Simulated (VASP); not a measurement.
# ThCu2P2 (P-3m1) in VASP: further runs, part 2 of 2

VASP 6.6.1. Earlier steps stand in the parts before.

## 3. Single point, PBE

The input, INCAR:

```
SYSTEM = ThCu2P2
PREC = Accurate
ENCUT = 520
EDIFF = 1E-6
ISMEAR = 0
SIGMA = 0.05
LREAL = .False.
LASPH = .True.
NELM = 80
ALGO = Normal
ISIF = 2
LWAVE = .False.
LCHARG = .False.
GGA = PE
NBANDS = 30
```

The input, KPOINTS:

```
Automatic mesh
0
Gamma
  8 8 4
  0 0 0
```

The input, POSCAR:

```
ThCu2P2
1.0
    4.0212034624      0.0000000000      0.0000000000
   -2.0106017312      3.4824643523      0.0000000000
    0.0000000000      0.0000000000      6.4908856130
Th Cu P
1 2 2
Direct
    0.0000000000      0.0000000000      0.0000000000
    0.3333333333      0.6666666667      0.6386116122
    0.6666666667      0.3333333333      0.3613883878
    0.3333333333      0.6666666667      0.2678839404
    0.6666666667      0.3333333333      0.7321160596
```

Potentials or basis: VASP PAW PBE potentials, release 64 (Th, Cu, P).

Started as:

```console
cat potpaw_PBE.64/Th/POTCAR potpaw_PBE.64/Cu/POTCAR potpaw_PBE.64/P/POTCAR > POTCAR
mpirun -np 1 vasp_std > vasp.out
```

OUTCAR:

```text
SYSTEM = ThCu2P2
   PREC = Accurate
   ENCUT = 520
   EDIFF = 1E-6
   ISMEAR = 0
   LREAL = .False.
   LASPH = .True.
   NELM = 80
   ISIF = 2
   GGA = PE

 ion  position               nearest neighbor table
   1  0.000  0.000  0.000-   4 2.90   5 2.90   5 2.90   4 2.90   5 2.90   4 2.90   2 3.30   3 3.30
                             2 3.30   3 3.30   3 3.30   2 3.30
   2  0.333  0.667  0.639-   5 2.40   5 2.40   5 2.40   4 2.41   1 3.30   1 3.30   1 3.30
   3  0.667  0.333  0.361-   4 2.40   4 2.40   4 2.40   5 2.41   1 3.30   1 3.30   1 3.30
   4  0.333  0.667  0.268-   3 2.40   3 2.40   3 2.40   2 2.41   1 2.90   1 2.90   1 2.90
   5  0.667  0.333  0.732-   2 2.40   2 2.40   2 2.40   3 2.41   1 2.90   1 2.90   1 2.90

  LATTYP: Found a hexagonal cell.
 ALAT       =     4.0212034624
 C/A-ratio  =     1.6141649319

  Lattice vectors:

 A1 = (   4.0212034624,   0.0000000000,   0.0000000000)
 A2 = (  -2.0106017312,   3.4824643523,   0.0000000000)
 A3 = (   0.0000000000,   0.0000000000,   6.4908856130)

Analysis of symmetry for initial positions (statically):
=====================================================================
 Subroutine PRICEL returns:
 Original cell was already a primitive cell.
[... 182 lines left out ...]
 fundamental gap:      0.0919546516
 Fermi energy:         7.4370685058

 k-point     1 :       0.0000    0.0000    0.0000
  band No.  band energies     occupation
      1     -32.0251      2.00000
      2     -10.4641      2.00000
      3      -9.7318      2.00000
      4      -9.7318      2.00000
      5      -4.5374      2.00000
      6      -2.3693      2.00000
[... 781 lines left out ...]
     29      10.2150      0.00000
     30      10.9349      0.00000

 [... further k-points ...]

------------------------ aborting loop because EDIFF is reached ----------------------------------------

  FORCE on cell =-STRESS in cart. coord.  units (eV):
  Direction    XX          YY          ZZ          XY          YZ          ZX
  --------------------------------------------------------------------------------------
  -------------------------------------------------------------------------------------
  Total        0.2109220      0.2109220      0.1822396      0.0000000      0.0000000      0.0000000
  in kB        3.7177977      3.7177977      3.2122301      0.0000000      0.0000000      0.0000000
  external PRESSURE =       3.5492752 kB  Pullay stress =       0.0000000 kB

 VOLUME and BASIS-vectors are now :
 -----------------------------------------------------------------------------
  energy-cutoff  :      520.00
  volume of cell :       90.90
      direct lattice vectors                 reciprocal lattice vectors
     4.021203462  0.000000000  0.000000000     0.248681771  0.143576488  0.000000000
    -2.010601731  3.482464352  0.000000000     0.000000000  0.287152975  0.000000000
     0.000000000  0.000000000  6.490885613     0.000000000  0.000000000  0.154062182

 POSITION                                       TOTAL-FORCE (eV/Angst)
 -----------------------------------------------------------------------------------
      0.00000      0.00000      0.00000        -0.000000     -0.000000      0.000000
     -0.00000      2.32164      4.14515         0.000000     -0.000000     -0.003005
      2.01060      1.16082      2.34573        -0.000000      0.000000      0.003005
     -0.00000      2.32164      1.73880         0.000000     -0.000000     -0.024070
      2.01060      1.16082      4.75208        -0.000000      0.000000      0.024070
 -----------------------------------------------------------------------------------
    total drift:                               -0.000000      0.000000     -0.000000

  FREE ENERGIE OF THE ION-ELECTRON SYSTEM (eV)
  ---------------------------------------------------
  free  energy   TOTEN  =       -29.5997659511 eV

  energy  without entropy=      -29.5995353721  energy(sigma->0) =      -29.59965066
```

Run time: 3.4 min. Hardware: 1 thread of AMD EPYC 7R43 (Zen 3), shared host; peak memory 0.22 GiB.

Results:

```
Free energy            : -29.5998 eV
Pressure               : 0.4 GPa
Largest force          : 0.024 eV/Å
Band gap on the k mesh : 0.09 eV, indirect (least direct gap 0.55 eV)
```

Forces on the atoms (eV/Å):
```
Th   0.000  0.000  0.000
Cu   0.000  0.000 -0.003
Cu   0.000  0.000  0.003
P    0.000  0.000 -0.024
P    0.000  0.000  0.024
```

Caveat: spin-orbit coupling is left out, which moves the levels of the heavy elements. A k mesh can miss the band edges.

## 4. Relaxation of shape and atoms at fixed volume, PBE

The input, INCAR:

```
PREC     = Accurate       # precision mode
ENCUT    = 600            # plane-wave cutoff, eV
EDIFF    = 1E-7           # SCF threshold, eV
ISMEAR   = 0              # smearing method
SIGMA    = 0.05           # smearing width, eV
LREAL    = False          # projectors in reciprocal space
LASPH    = True           # aspherical terms in the spheres
NELM     = 80             # most SCF steps
ALGO     = Normal         # electronic algorithm
ISIF     = 4              # what is computed and relaxed
LWAVE    = False          # write WAVECAR
LCHARG   = False          # write CHGCAR
GGA      = PE             # functional
IBRION   = 2              # ionic algorithm
NSW      = 60             # ionic steps
EDIFFG   = -0.015         # ionic threshold
```

The input, KPOINTS:

```
Automatic mesh
0
Gamma
  8 8 4
```

The input, POSCAR:

```
ThCu2P2
1.0
    4.0279998803      0.0000000000      0.0000000000
   -2.0139999401      3.4883502227      0.0000000000
    0.0000000000      0.0000000000      6.4690000347
Th Cu P
1 2 2
Direct
    0.0000000000      0.0000000000      0.0000000000
    0.3333333333      0.6666666667      0.6370000000
    0.6666666667      0.3333333333      0.3630000000
    0.3333333333      0.6666666667      0.2645000000
    0.6666666667      0.3333333333      0.7355000000
```

Started as:

```console
cat potpaw_PBE.64/Th/POTCAR potpaw_PBE.64/Cu/POTCAR potpaw_PBE.64/P/POTCAR > POTCAR
mpirun -np 1 vasp_std > vasp.out
```

Run time: 14 min. Hardware: 1 thread of AMD EPYC 7R43 (Zen 3), shared host; peak memory 0.27 GiB.

It converged, with:

| Item | Value |
| --- | --- |
| Free energy | -29.6003 eV |
| Energy gained by relaxing | 0.8 meV/atom |
| Ionic steps | 7 |
| Pressure after relaxing | 0.3 GPa |
| Largest force after relaxing | 0.012 eV/Å |
| Band gap on the k mesh | 0.10 eV, indirect (least direct gap 0.55 eV) |

Forces on the atoms (eV/Å):
```
Th   0.000  0.000  0.000
Cu   0.000  0.000  0.012
Cu   0.000  0.000 -0.012
P    0.000  0.000  0.002
P    0.000  0.000 -0.002
```

Stress tensor (GPa, compression positive):
```
0.38 0.00 0.00
0.00 0.38 0.00
0.00 0.00 0.29
```

Step by step:
```csv
step,energy change (eV),largest force (eV/Å),pressure (GPa),volume (Å³)
1,0.0000,0.1843,0.53,90.90
2,-0.0026,0.0881,0.44,90.90
3,-0.0035,0.0336,0.37,90.90
4,-0.0035,0.0346,0.35,90.90
5,-0.0037,0.0223,0.35,90.90
6,-0.0037,0.0180,0.35,90.90
7,-0.0038,0.0124,0.35,90.90
```

Final structure:
```
Th Cu P
1.0
     4.02082    0.00000    0.00000
    -2.01041    3.48213    0.00000
     0.00000    0.00000    6.49214
Th Cu P
1 2 2
Direct
  0.00000 0.00000 0.00000
  0.33333 0.66667 0.63778
  0.66667 0.33333 0.36222
  0.33333 0.66667 0.26738
  0.66667 0.33333 0.73262
```

Levels at points of the mesh, in eV from the valence-band top:
```csv
k point,band 20,band 21,band 22,band 23,band 24,band 25
"(0.00, 0.00, 0.00)",-0.64,0.00,0.00,1.06,1.59,1.64
"(0.50, 0.00, 0.00)",-1.91,-1.83,-1.25,0.97,1.89,2.02
"(0.00, 0.00, 0.50)",-1.11,-0.51,-0.51,0.98,1.40,1.65
"(0.50, 0.00, 0.50)",-2.40,-0.73,-0.45,0.10,1.67,2.04
```

Caveat: spin-orbit coupling is left out, which moves the levels of the heavy elements.
